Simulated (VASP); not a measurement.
# LiTlPd2 (I4/mmm) in VASP: single point with PBEsol

Aim: the single point of LiTlPd2 with PBEsol.

All numbers are computed with VASP 6.6.1; they aren't measurements. Logs are shortened: lines on timing, memory, paths and dates and some standing lists are left out, and cuts for length are marked.

## (1) The structure

The structure is tetragonal, space group I4/mmm (No. 139). The conventional cell has a = 4.153 Å, b = 4.153 Å, c = 7.515 Å, α = 90.00°, β = 90.00°, γ = 90.00°. Li (site symmetry 4/mmm) is surrounded by 8 Pd at 2.80 Å and 4 Tl at 2.94 Å. Tl (site symmetry 4/mmm) is surrounded by 8 Pd at 2.80 Å and 4 Li at 2.94 Å. Around Pd (site symmetry -4m2) lie 4 Tl at 2.80 Å and 4 Li at 2.80 Å and 4 Pd at 2.94 Å.

The cell comes from a database or a generator and needn't be the stable form of this composition.

## (2) Single point, PBEsol

The input, INCAR:

```
PREC = Accurate ; ENCUT = 520
EDIFF = 1E-6 ; ISMEAR = -1
SIGMA = 0.1 ; LREAL = F
LASPH = T ; NELM = 100
ALGO = Normal ; ISIF = 2
LWAVE = F ; LCHARG = F
GGA = PS ; NBANDS = 26
```

The input, KPOINTS:

```
Automatic mesh
0
Gamma
  7 7 7
```

The input, POSCAR:

```
LiTlPd2
1.0
    4.7689488232      0.0000002262      0.0000002871
    1.1529477244      4.6274814341      0.0000002871
   -2.9609484506     -2.3137409683      2.9363684855
Li Tl Pd
1 1 2
Direct
    0.5000000000      0.5000000000      0.0000000000
    0.0000000000      0.0000000000      0.0000000000
    0.7500000000      0.2500000000      0.5000000000
    0.2500000000      0.7500000000      0.5000000000
```

Potentials or basis: VASP PAW PBE potentials, release 64 (Li_sv, Tl_d, Pd).

On the command line:

```console
cat potpaw_PBE.64/Li_sv/POTCAR potpaw_PBE.64/Tl_d/POTCAR potpaw_PBE.64/Pd/POTCAR > POTCAR
mpirun -np 1 vasp_std > vasp.out
```

OUTCAR:

```text
PREC = Accurate
   ENCUT = 520
   EDIFF = 1E-6
   ISMEAR = -1
   LREAL = F
   LASPH = T
   NELM = 100
   ISIF = 2
   GGA = PS

 ion  position               nearest neighbor table
   1  0.500  0.500  0.000-   3 2.80   4 2.80   4 2.80   3 2.80   3 2.80   4 2.80   3 2.80   4 2.80
                             2 2.94   2 2.94   2 2.94   2 2.94
   2  0.000  0.000  0.000-   4 2.80   3 2.80   3 2.80   4 2.80   4 2.80   3 2.80   3 2.80   4 2.80
                             1 2.94   1 2.94   1 2.94   1 2.94
   3  0.750  0.250  0.500-   2 2.80   1 2.80   1 2.80   2 2.80   2 2.80   1 2.80   1 2.80   2 2.80
                             4 2.94   4 2.94   4 2.94   4 2.94
   4  0.250  0.750  0.500-   1 2.80   2 2.80   2 2.80   1 2.80   1 2.80   2 2.80   1 2.80   2 2.80
                             3 2.94   3 2.94   3 2.94   3 2.94

  LATTYP: Found a body centered tetragonal cell.
 ALAT       =     4.1526525424
 C/A-ratio  =     1.8098023604

  Lattice vectors:

 A1 = (   4.7689488232,   0.0000002262,   0.0000002871)
 A2 = (   1.1529477244,   4.6274814341,   0.0000002871)
 A3 = (  -2.9609484506,  -2.3137409683,   2.9363684855)

Analysis of symmetry for initial positions (statically):
=====================================================================
 Subroutine PRICEL returns:
 Original cell was already a primitive cell.

 Routine SETGRP: Setting up the symmetry group for a
 body centered tetragonal supercell.

 Subroutine GETGRP returns: Found 16 space group operations
 (whereof 16 operations were pure point group operations)
 out of a pool of 16 trial point group operations.

The static configuration has the point symmetry D_4h.

Analysis of symmetry for dynamics (positions and initial velocities):
=====================================================================
 Subroutine PRICEL returns:
 Original cell was already a primitive cell.

 Routine SETGRP: Setting up the symmetry group for a
 body centered tetragonal supercell.

 Subroutine GETGRP returns: Found 16 space group operations
 (whereof 16 operations were pure point group operations)
 out of a pool of 16 trial point group operations.

The dynamic configuration has the point symmetry D_4h.

 Subroutine INISYM returns: Found 16 space group operations
 (whereof 16 operations are pure point group operations),
 and found     1 'primitive' translations

----------------------------------------------------------------------------------------

                                     Primitive cell

  volume of cell :      64.8004

  direct lattice vectors                    reciprocal lattice vectors
     4.768948823  0.000000226  0.000000287     0.209689808 -0.052244712  0.170278350
     1.152947724  4.627481434  0.000000287    -0.000000021  0.216100267  0.170278350
    -2.960948451 -2.313740968  2.936368486    -0.000000021 -0.000000016  0.340556680

  length of vectors
     4.768948823  4.768948823  4.768948823     0.275125502  0.275125502  0.340556680

  position of ions in fractional coordinates (direct lattice)
     0.500000000  0.500000000  0.000000000
     0.000000000  0.000000000  0.000000000
     0.750000000  0.250000000  0.500000000
     0.250000000  0.750000000  0.500000000

  ion indices of the primitive-cell ions
   primitive index   ion index
                 1           1
                 2           2
                 3           3
                 4           4

----------------------------------------------------------------------------------------

 KPOINTS: Automatic mesh

Automatic generation of k-mesh.
 Grid dimensions read from file:
 generate k-points for:    7    7    7

 Generating k-lattice:

  Cartesian coordinates                     Fractional coordinates (reciprocal lattice)
     0.029955687 -0.007463530  0.024325479     0.142857143 -0.000000000  0.000000000
    -0.000000003  0.030871467  0.024325479     0.000000000  0.142857143 -0.000000000
    -0.000000003 -0.000000002  0.048650954     0.000000000  0.000000000  0.142857143

  Length of vectors
     0.039303643  0.039303643  0.048650954

  Shift w.r.t. Gamma in fractional coordinates (k-lattice)
     0.000000000  0.000000000  0.000000000

 Subroutine IBZKPT returns following result:
 ===========================================

 Found     40 irreducible k-points:

 Following reciprocal coordinates:
            Coordinates               Weight
  0.000000  0.000000  0.000000      1.000000
  0.142857  0.000000  0.000000      8.000000
  0.285714  0.000000  0.000000      8.000000
  0.428571 -0.000000  0.000000      8.000000
  0.142857  0.142857  0.000000      8.000000
  0.285714  0.142857  0.000000     16.000000
[... 16 lines left out ...]
 -0.142857  0.285714  0.142857      8.000000
 -0.428571  0.428571  0.142857      8.000000
 [... further k-points ...]
   k-points           NKPTS =     40   k-points in BZ     NKDIM =     40   number of bands    NBANDS=     26
   number of dos      NEDOS =    301   number of ions     NIONS =      4
   total plane-waves  NPLWV =  46656
   dimension x,y,z NGX =    36 NGY =   36 NGZ =   36
   dimension x,y,z NGXF=    72 NGYF=   72 NGZF=   72
   ions per type =               1   1   2
   NGX,Y,Z   is equivalent  to a cutoff of  12.55, 12.55, 12.55 a.u.
   NGXF,Y,Z  is equivalent  to a cutoff of  25.10, 25.10, 25.10 a.u.
 SYSTEM =  unknown system
   PREC   = accura    normal or accurate (medium, high low for compatibility)
   ISTART =      0    job   : 0-new  1-cont  2-samecut
   ICHARG =      2    charge: 1-file 2-atom 10-const
   ISPIN  =      1    spin polarized calculation?
   LNONCOLLINEAR =      F non collinear calculations
   LSORBIT =      F    spin-orbit coupling
   LASPH  =      T    aspherical Exc in radial PAW
   ENCUT  =  520.0 eV  38.22 Ry    6.18 a.u.   8.87  8.87  8.87*2*pi/ulx,y,z
   NELM   =    100;   NELMIN=  2; NELMDL= -5     # of ELM steps
   EDIFF  = 0.1E-05   stopping-criterion for ELM
   LREAL  =      F    real-space projection
   EDIFFG = 0.1E-04   stopping-criterion for IOM
   NSW    =      0    number of steps for IOM
   IBRION =     -1    ionic relax: 0-MD 1-quasi-New 2-CG
   NFREE  =      0    steps in history (QN), initial steepest desc. (CG)
   ISIF   =      2    stress and relaxation
   ISYM   =      2    0-nonsym 1-usesym 2-fastsym
   POTIM  = 0.5000    time-step for ionic-motion
   TEBEG  =    0.0;   TEEND  =   0.0 temperature during run
   PSTRESS=    0.0 pullay stress
   NELECT =      36.0000    total number of electrons
   NUPDOWN=      -1.0000    fix difference up-down
   EMIN   =  10.00;   EMAX   =-10.00  energy-range for DOS
   EFERMI =   0.00;   METHOD = LEGACY
   ISMEAR =    -1;   SIGMA  =   0.10  broadening in eV -4-tet -1-fermi 0-gaus
   EFERMI_NEDOS =   21; number of points for ismear=-14 and -15
   IALGO  =     38    algorithm
   IMIX   =      4    mixing-type and parameters
     AMIX     =   0.40;   BMIX     =  1.00
     AMIX_MAG =   1.60;   BMIX_MAG =  1.00
  volume/ion in A,a.u.               =      16.20       109.32
  Fermi-wavevector in a.u.,A,eV,Ry     =   1.345808  2.543208 24.642851  1.811198
  Thomas-Fermi vector in A             =   2.473691
   LORBIT       =      0    0 simple, 1 ext, 2 COOP (PROOUT), +10 PAW based schemes
   GGA     = PS    functional components
   LHFCALC =     F    Hartree Fock is set to
   AEXX    =    0.0000 exact exchange contribution
   IVDW    =     0    specifies the selected vdW correction
   LEPSILON=     F    determine dielectric tensor
   LRPA    =     F    only Hartree local field effects (RPA)
 non-spin polarized calculation
  energy-cutoff  :      520.00
  volume of cell :       64.80
 maximum number of plane-waves:      1758
   NGX = 17   NGY = 17   NGZ = 17

 number of electron      36.0000004 magnetization

 Free energy of the ion-electron system (eV)
  ---------------------------------------------------
  ext. energy  EPLUGINS =         0.00000000
  ---------------------------------------------------
  free energy    TOTEN  =       -18.14404259 eV

  energy without entropy =      -18.10728201  energy(sigma->0) =      -18.12566230

 E-fermi :   7.8060     XC(G=0): -11.7612

 val. band max:        7.7947870312   @ k =   0.4286   0.2857   0.1429
 cond. band min:       7.8066457285   @ k =  -0.2857  -0.4286   0.1429
 fundamental gap:      0.0118586974
 Fermi energy:         7.8060456847

 k-point     1 :       0.0000    0.0000    0.0000
  band No.  band energies     occupation
      1     -37.0602      2.00000
      2      -3.6330      2.00000
      3      -3.5736      2.00000
      4      -3.5736      2.00000
      5      -3.5331      2.00000
      6      -3.5002      2.00000
[... 18 lines left out ...]
     25      15.9050      0.00000
     26      16.0352      0.00000

 k-point     2 :       0.1429    0.0000    0.0000
  band No.  band energies     occupation
      1     -37.0602      2.00000
      2      -3.6262      2.00000
      3      -3.5806      2.00000
      4      -3.5778      2.00000
      5      -3.5185      2.00000
      6      -3.5074      2.00000
[... 18 lines left out ...]
     25      16.0243      0.00000
     26      16.1796      0.00000

 k-point     3 :       0.2857    0.0000    0.0000
  band No.  band energies     occupation
      1     -37.0601      2.00000
      2      -3.6334      2.00000
      3      -3.5882      2.00000
      4      -3.5874      2.00000
      5      -3.5228      2.00000
      6      -3.4749      2.00000
[... 18 lines left out ...]
     25      16.3898      0.00000
     26      16.8648      0.00000

 k-point     4 :       0.4286   -0.0000    0.0000
  band No.  band energies     occupation
      1     -37.0600      2.00000
      2      -3.6536      2.00000
      3      -3.5954      2.00000
      4      -3.5885      2.00000
      5      -3.5344      2.00000
      6      -3.4340      2.00000
[... 18 lines left out ...]
     25      18.3819      0.00000
     26      18.4121      0.00000

 k-point     5 :       0.1429    0.1429    0.0000
  band No.  band energies     occupation
      1     -37.0602      2.00000
      2      -3.6267      2.00000
      3      -3.5872      2.00000
      4      -3.5838      2.00000
      5      -3.5128      2.00000
      6      -3.5061      2.00000
[... 18 lines left out ...]
     25      15.8665      0.00000
     26      17.5825      0.00000

 k-point     6 :       0.2857    0.1429    0.0000
  band No.  band energies     occupation
      1     -37.0601      2.00000
      2      -3.6330      2.00000
      3      -3.5986      2.00000
      4      -3.5808      2.00000
      5      -3.5266      2.00000
      6      -3.4697      2.00000
[... 427 lines left out ...]
 k-point    21 :       0.4286    0.2857    0.1429
  band No.  band energies     occupation
      1     -37.0599      2.00000
      2      -3.6541      2.00000
      3      -3.5847      2.00000
      4      -3.5795      2.00000
      5      -3.4774      2.00000
      6      -3.3977      2.00000
[... 18 lines left out ...]
     25      19.5541      0.00000
     26      20.6977      0.00000

 k-point    22 :      -0.2857    0.2857    0.1429
  band No.  band energies     occupation
      1     -37.0600      2.00000
      2      -3.6308      2.00000
      3      -3.5832      2.00000
      4      -3.5765      2.00000
      5      -3.5486      2.00000
      6      -3.4299      2.00000
[... 18 lines left out ...]
     25      16.6768      0.00000
     26      17.9986      0.00000

 k-point    23 :      -0.1429    0.2857    0.1429
  band No.  band energies     occupation
      1     -37.0600      2.00000
      2      -3.6282      2.00000
      3      -3.5992      2.00000
      4      -3.5913      2.00000
      5      -3.5387      2.00000
      6      -3.4351      2.00000
[... 18 lines left out ...]
     25      16.7632      0.00000
     26      16.9179      0.00000

 k-point    24 :      -0.4286    0.4286    0.1429
  band No.  band energies     occupation
      1     -37.0599      2.00000
      2      -3.6664      2.00000
      3      -3.5682      2.00000
      4      -3.5626      2.00000
      5      -3.5350      2.00000
      6      -3.4165      2.00000
[... 18 lines left out ...]
     25      18.2000      0.00000
     26      18.8756      0.00000

 [... further k-points ...]
[... 5 lines left out ...]
  --------------------------------------------------------------------------------------
  -------------------------------------------------------------------------------------
  Total       -1.1649913     -1.1795106     -1.2022791      0.0291374      0.0000000      0.0000000
  in kB      -28.8041669    -29.1631533    -29.7260997      0.7204157      0.0000001      0.0000001
  external PRESSURE =     -29.2311400 kB  Pullay stress =       0.0000000 kB

 VOLUME and BASIS-vectors are now :
 -----------------------------------------------------------------------------
  energy-cutoff  :      520.00
  volume of cell :       64.80
      direct lattice vectors                 reciprocal lattice vectors
     4.768948823  0.000000226  0.000000287     0.209689808 -0.052244712  0.170278350
     1.152947724  4.627481434  0.000000287    -0.000000021  0.216100267  0.170278350
    -2.960948451 -2.313740968  2.936368486    -0.000000021 -0.000000016  0.340556680

 POSITION                                       TOTAL-FORCE (eV/Angst)
 -----------------------------------------------------------------------------------
      2.96095      2.31374      0.00000        -0.000000      0.000000      0.000000
      0.00000      0.00000      0.00000        -0.000000      0.000000      0.000000
      2.38447      0.00000      1.46818         0.000000     -0.000000     -0.000000
      0.57647      2.31374      1.46818        -0.000000      0.000000     -0.000000
 -----------------------------------------------------------------------------------
    total drift:                                0.000000     -0.000000      0.000000

  FREE ENERGIE OF THE ION-ELECTRON SYSTEM (eV)
  ---------------------------------------------------
  free  energy   TOTEN  =       -18.1440425873 eV

  energy  without entropy=      -18.1072820101  energy(sigma->0) =      -18.12566230
```

Wall time 28 s (1 thread of Intel Xeon 6975P-C (Granite Rapids), shared host); peak memory 0.24 GiB.

What came out:

* Free energy: -18.1440 eV
* Band gap on the k mesh: none (metal or under the smearing width)

Caveat: the cutoff is under 1.25 times the usual one of these potentials, so pressure, stress and relaxed cells hold a basis-set (Pulay) error; the PAW data sets were made with another functional, which shifts forces and pressure a little. Spin-orbit coupling is left out, which matters for the levels of Tl.
